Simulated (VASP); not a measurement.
# TiPd (Pmma) in VASP: single point with PBEsol

Aim: the single point of TiPd with PBEsol.

All numbers are computed with VASP 6.6.1; they aren't measurements. Logs are shortened: lines on timing, memory, paths and dates and some standing lists are left out, and cuts for length are marked.

### 1 The cell of the first run

The structure is orthorhombic, space group Pmma (No. 51). The conventional cell has a = 4.526 Å, b = 2.759 Å, c = 4.835 Å, α = 90.00°, β = 90.00°, γ = 90.00°. Within 3.7 Å of Ti (site symmetry mm2) lie 8 Pd at 2.71 to 2.85 Å and 6 Ti at 2.76 to 3.67 Å. Within 3.6 Å of Pd (site symmetry mm2) lie 8 Ti at 2.71 to 2.85 Å and 4 Pd at 2.76 to 2.89 Å.

### 2 Single point, PBEsol

File INCAR:

```
PREC     = Accurate       # precision mode
ENCUT    = 500            # plane-wave cutoff, eV
EDIFF    = 1E-6           # SCF threshold, eV
ISMEAR   = -1             # smearing method
SIGMA    = 0.05           # smearing width, eV
LREAL    = False          # projectors in reciprocal space
LASPH    = True           # aspherical terms in the spheres
NELM     = 120            # most SCF steps
ALGO     = Normal         # electronic algorithm
ISIF     = 2              # what is computed and relaxed
LWAVE    = False          # write WAVECAR
LCHARG   = True           # write CHGCAR
GGA      = PS             # functional
LELF     = True           # ELF
LVHAR    = True         
NBANDS   = 30             # bands
GGA_COMPAT= False
```

File KPOINTS:

```
Automatic mesh
0
Gamma
  8 13 8
```

File POSCAR:

```
TiPd
1.0
    4.5263496687      0.0000000000      0.0000000000
    0.0000000000      2.7591331401      0.0000000000
    0.0000000000      0.0000000000      4.8352205186
Ti Pd
2 2
Direct
    0.2500000000      0.0000000000      0.7013151791
    0.7500000000      0.0000000000      0.2986848209
    0.2500000000      0.5000000000      0.1866306886
    0.7500000000      0.5000000000      0.8133693114
```

Potentials or basis: VASP PAW PBE potentials, release 64 (Ti_sv, Pd).

Started as:

```
cat potpaw_PBE.64/Ti_sv/POTCAR potpaw_PBE.64/Pd/POTCAR > POTCAR
mpirun -np 1 vasp_std > vasp.out
```

OUTCAR:

```text
PREC = Accurate
   ENCUT = 500
   EDIFF = 1E-6
   ISMEAR = -1
   LREAL = False
   LASPH = True
   NELM = 120
   ISIF = 2
   GGA = PS

 ion  position               nearest neighbor table
   1  0.250  0.000  0.701-   4 2.71   4 2.71   4 2.71   4 2.71   3 2.72   3 2.72   3 2.85   3 2.85

   2  0.750  0.000  0.299-   3 2.71   3 2.71   3 2.71   3 2.71   4 2.72   4 2.72   4 2.85   4 2.85

   3  0.250  0.500  0.187-   2 2.71   2 2.71   2 2.71   2 2.71   1 2.72   1 2.72   1 2.85   1 2.85
                             4 2.89   4 2.89
   4  0.750  0.500  0.813-   1 2.71   1 2.71   1 2.71   1 2.71   2 2.72   2 2.72   2 2.85   2 2.85
                             3 2.89   3 2.89

  LATTYP: Found a simple orthorhombic cell.
 ALAT       =     2.7591331401
 B/A-ratio  =     1.6404970108
 C/A-ratio  =     1.7524418986

  Lattice vectors:

 A1 = (   0.0000000000,  -2.7591331401,   0.0000000000)
 A2 = (   4.5263496687,   0.0000000000,   0.0000000000)
 A3 = (   0.0000000000,   0.0000000000,   4.8352205186)

Analysis of symmetry for initial positions (statically):
=====================================================================
 Subroutine PRICEL returns:
 Original cell was already a primitive cell.

 Routine SETGRP: Setting up the symmetry group for a
 simple orthorhombic supercell.

 Subroutine GETGRP returns: Found  8 space group operations
 (whereof  4 operations were pure point group operations)
 out of a pool of  8 trial point group operations.

The static configuration has the point symmetry C_2h.
 The point group associated with its full space group is D_2h.

Analysis of symmetry for dynamics (positions and initial velocities):
=====================================================================
 Subroutine PRICEL returns:
 Original cell was already a primitive cell.

 Routine SETGRP: Setting up the symmetry group for a
 simple orthorhombic supercell.

 Subroutine GETGRP returns: Found  8 space group operations
 (whereof  4 operations were pure point group operations)
 out of a pool of  8 trial point group operations.

The dynamic configuration has the point symmetry C_2h.
 The point group associated with its full space group is D_2h.

 Subroutine INISYM returns: Found  8 space group operations
 (whereof  4 operations are pure point group operations),
 and found     1 'primitive' translations

----------------------------------------------------------------------------------------

                                     Primitive cell

  volume of cell :      60.3861

  direct lattice vectors                    reciprocal lattice vectors
     4.526349669  0.000000000  0.000000000     0.220928579  0.000000000  0.000000000
     0.000000000  2.759133140  0.000000000     0.000000000  0.362432673  0.000000000
     0.000000000  0.000000000  4.835220519     0.000000000  0.000000000  0.206815800

  length of vectors
     4.526349669  2.759133140  4.835220519     0.220928579  0.362432673  0.206815800

  position of ions in fractional coordinates (direct lattice)
     0.250000000  0.000000000  0.701315179
     0.750000000  0.000000000  0.298684821
     0.250000000  0.500000000  0.186630689
     0.750000000  0.500000000  0.813369311

  ion indices of the primitive-cell ions
   primitive index   ion index
                 1           1
                 2           2
                 3           3
                 4           4

----------------------------------------------------------------------------------------

 KPOINTS: Automatic mesh

Automatic generation of k-mesh.
 Grid dimensions read from file:
 generate k-points for:    8   13    8

 Generating k-lattice:

  Cartesian coordinates                     Fractional coordinates (reciprocal lattice)
     0.027616072  0.000000000  0.000000000     0.125000000  0.000000000  0.000000000
     0.000000000  0.027879436  0.000000000     0.000000000  0.076923077  0.000000000
     0.000000000  0.000000000  0.025851975     0.000000000  0.000000000  0.125000000

  Length of vectors
     0.027616072  0.027879436  0.025851975

  Shift w.r.t. Gamma in fractional coordinates (k-lattice)
     0.000000000  0.000000000  0.000000000

 Subroutine IBZKPT returns following result:
 ===========================================

 Found    175 irreducible k-points:

 Following reciprocal coordinates:
            Coordinates               Weight
  0.000000  0.000000  0.000000      1.000000
  0.125000  0.000000  0.000000      2.000000
  0.250000  0.000000  0.000000      2.000000
  0.375000  0.000000  0.000000      2.000000
  0.500000  0.000000  0.000000      1.000000
  0.000000  0.076923  0.000000      2.000000
[... 16 lines left out ...]
  0.250000  0.307692  0.000000      4.000000
  0.375000  0.307692  0.000000      4.000000
 [... further k-points ...]
   k-points           NKPTS =    175   k-points in BZ     NKDIM =    175   number of bands    NBANDS=     30
   number of dos      NEDOS =    301   number of ions     NIONS =      4
   total plane-waves  NPLWV =  25920
   dimension x,y,z NGX =    36 NGY =   20 NGZ =   36
   dimension x,y,z NGXF=    72 NGYF=   40 NGZF=   72
   ions per type =               2   2
   NGX,Y,Z   is equivalent  to a cutoff of  13.22, 12.05, 12.38 a.u.
   NGXF,Y,Z  is equivalent  to a cutoff of  26.44, 24.10, 24.76 a.u.
 SYSTEM =  unknown system
   PREC   = accura    normal or accurate (medium, high low for compatibility)
   ISTART =      0    job   : 0-new  1-cont  2-samecut
   ICHARG =      2    charge: 1-file 2-atom 10-const
   ISPIN  =      1    spin polarized calculation?
   LNONCOLLINEAR =      F non collinear calculations
   LSORBIT =      F    spin-orbit coupling
   LASPH  =      T    aspherical Exc in radial PAW
   ENCUT  =  500.0 eV  36.75 Ry    6.06 a.u.   8.25  5.03  8.82*2*pi/ulx,y,z
   NELM   =    120;   NELMIN=  2; NELMDL= -5     # of ELM steps
   EDIFF  = 0.1E-05   stopping-criterion for ELM
   LREAL  =      F    real-space projection
   EDIFFG = 0.1E-04   stopping-criterion for IOM
   NSW    =      0    number of steps for IOM
   IBRION =     -1    ionic relax: 0-MD 1-quasi-New 2-CG
   NFREE  =      0    steps in history (QN), initial steepest desc. (CG)
   ISIF   =      2    stress and relaxation
   ISYM   =      2    0-nonsym 1-usesym 2-fastsym
   POTIM  = 0.5000    time-step for ionic-motion
   TEBEG  =    0.0;   TEEND  =   0.0 temperature during run
   PSTRESS=    0.0 pullay stress
   NELECT =      44.0000    total number of electrons
   NUPDOWN=      -1.0000    fix difference up-down
   EMIN   =  10.00;   EMAX   =-10.00  energy-range for DOS
   EFERMI =   0.00;   METHOD = LEGACY
   ISMEAR =    -1;   SIGMA  =   0.05  broadening in eV -4-tet -1-fermi 0-gaus
   EFERMI_NEDOS =   21; number of points for ismear=-14 and -15
   IALGO  =     38    algorithm
   IMIX   =      4    mixing-type and parameters
     AMIX     =   0.40;   BMIX     =  1.00
     AMIX_MAG =   1.60;   BMIX_MAG =  1.00
  volume/ion in A,a.u.               =      15.10       101.88
  Fermi-wavevector in a.u.,A,eV,Ry     =   1.473149  2.783848 29.526932  2.170168
  Thomas-Fermi vector in A             =   2.588077
   LORBIT       =      0    0 simple, 1 ext, 2 COOP (PROOUT), +10 PAW based schemes
   GGA     = PS    functional components
   LHFCALC =     F    Hartree Fock is set to
   AEXX    =    0.0000 exact exchange contribution
   IVDW    =     0    specifies the selected vdW correction
   LEPSILON=     F    determine dielectric tensor
   LRPA    =     F    only Hartree local field effects (RPA)
 non-spin polarized calculation
  energy-cutoff  :      500.00
  volume of cell :       60.39
 maximum number of plane-waves:      1560
 NGX is ok and might be reduce to    36
   NGX = 17   NGY = 11   NGZ = 17

 number of electron      44.0000011 magnetization

 Free energy of the ion-electron system (eV)
  ---------------------------------------------------
  ext. energy  EPLUGINS =         0.00000000
  ---------------------------------------------------
  free energy    TOTEN  =       -30.89263484 eV

  energy without entropy =      -30.85275925  energy(sigma->0) =      -30.87269704

 E-fermi :  10.1495     XC(G=0): -12.7910

 val. band max:       10.1428874655   @ k =   0.0000   0.4615   0.0000
 cond. band min:      10.1500211762   @ k =   0.0000   0.3077   0.2500
 fundamental gap:      0.0071337107
 Fermi energy:        10.1494906293

 k-point     1 :       0.0000    0.0000    0.0000
  band No.  band energies     occupation
      1     -46.7659      2.00000
      2     -46.7328      2.00000
      3     -23.2393      2.00000
      4     -23.2156      2.00000
      5     -23.0912      2.00000
      6     -23.0772      2.00000
[... 22 lines left out ...]
     29      12.8716      0.00000
     30      12.9828      0.00000

 k-point     2 :       0.1250    0.0000    0.0000
  band No.  band energies     occupation
      1     -46.7645      2.00000
      2     -46.7339      2.00000
      3     -23.2398      2.00000
      4     -23.2156      2.00000
      5     -23.0907      2.00000
      6     -23.0801      2.00000
[... 22 lines left out ...]
     29      12.8702      0.00000
     30      12.9025      0.00000

 k-point     3 :       0.2500    0.0000    0.0000
  band No.  band energies     occupation
      1     -46.7606      2.00000
      2     -46.7372      2.00000
      3     -23.2398      2.00000
      4     -23.2169      2.00000
      5     -23.0899      2.00000
      6     -23.0864      2.00000
[... 22 lines left out ...]
     29      12.5884      0.00000
     30      12.7390      0.00000

 k-point     4 :       0.3750    0.0000    0.0000
  band No.  band energies     occupation
      1     -46.7550      2.00000
      2     -46.7423      2.00000
      3     -23.2366      2.00000
      4     -23.2218      2.00000
      5     -23.0910      2.00000
      6     -23.0904      2.00000
[... 22 lines left out ...]
     29      12.7729      0.00000
     30      12.8790      0.00000

 k-point     5 :       0.5000    0.0000    0.0000
  band No.  band energies     occupation
      1     -46.7485      2.00000
      2     -46.7485      2.00000
      3     -23.2297      2.00000
      4     -23.2297      2.00000
      5     -23.0917      2.00000
      6     -23.0917      2.00000
[... 22 lines left out ...]
     29      12.8246      0.00000
     30      12.8246      0.00000
[... 526 lines left out ...]
     29      12.6204      0.00000
     30      15.6793      0.00000

 k-point    22 :       0.1250    0.3077    0.0000
  band No.  band energies     occupation
      1     -46.7136      2.00000
      2     -46.6845      2.00000
      3     -23.1962      2.00000
      4     -23.1726      2.00000
      5     -23.0878      2.00000
      6     -23.0564      2.00000
[... 22 lines left out ...]
     29      12.4519      0.00000
     30      15.5487      0.00000

 k-point    23 :       0.2500    0.3077    0.0000
  band No.  band energies     occupation
      1     -46.7101      2.00000
      2     -46.6879      2.00000
      3     -23.1928      2.00000
      4     -23.1747      2.00000
      5     -23.0831      2.00000
      6     -23.0577      2.00000
[... 22 lines left out ...]
     29      12.3702      0.00000
     30      14.3233      0.00000

 k-point    24 :       0.3750    0.3077    0.0000
  band No.  band energies     occupation
      1     -46.7050      2.00000
      2     -46.6930      2.00000
      3     -23.1880      2.00000
      4     -23.1782      2.00000
      5     -23.0760      2.00000
      6     -23.0619      2.00000
[... 22 lines left out ...]
     29      12.3829      0.00000
     30      13.2504      0.00000

 [... further k-points ...]

------------------------ aborting loop because EDIFF is reached ----------------------------------------

  FORCE on cell =-STRESS in cart. coord.  units (eV):
  Direction    XX          YY          ZZ          XY          YZ          ZX
  --------------------------------------------------------------------------------------
  -------------------------------------------------------------------------------------
  Total       -0.0626677     -0.0564499     -0.0558660      0.0000000      0.0000000      0.0000000
  in kB       -1.6627143     -1.4977412     -1.4822480      0.0000000      0.0000000      0.0000000
  external PRESSURE =      -1.5475678 kB  Pullay stress =       0.0000000 kB

 VOLUME and BASIS-vectors are now :
 -----------------------------------------------------------------------------
  energy-cutoff  :      500.00
  volume of cell :       60.39
      direct lattice vectors                 reciprocal lattice vectors
     4.526349669  0.000000000  0.000000000     0.220928579  0.000000000  0.000000000
     0.000000000  2.759133140  0.000000000     0.000000000  0.362432673  0.000000000
     0.000000000  0.000000000  4.835220519     0.000000000  0.000000000  0.206815800

 POSITION                                       TOTAL-FORCE (eV/Angst)
 -----------------------------------------------------------------------------------
      1.13159      0.00000      3.39101         0.000000      0.000000     -0.004027
      3.39476      0.00000      1.44421         0.000000      0.000000      0.004027
      1.13159      1.37957      0.90240        -0.000000     -0.000000      0.000458
      3.39476      1.37957      3.93282         0.000000      0.000000     -0.000458
 -----------------------------------------------------------------------------------
    total drift:                                0.000000     -0.000000      0.000000

  FREE ENERGIE OF THE ION-ELECTRON SYSTEM (eV)
  ---------------------------------------------------
  free  energy   TOTEN  =       -30.8926348363 eV

  energy  without entropy=      -30.8527592515  energy(sigma->0) =      -30.87269704
```

Wall time 5.8 min (1 thread of Oxide Virtual Turin-like, shared host); peak memory 0.33 GiB.

What came out:

```
Free energy            : -30.8926 eV
Pressure               : -0.2 GPa
Largest force          : 0.004 eV/Å
Band gap on the k mesh : zero (bands 22 and 23 overlap by 1.50 eV)
```

Forces on the atoms (eV/Å):
```
Ti   0.000  0.000 -0.004
Ti   0.000  0.000  0.004
Pd   0.000  0.000  0.000
Pd   0.000  0.000  0.000
```

Caveat: the PAW data sets were made with another functional, which shifts forces and pressure a little.
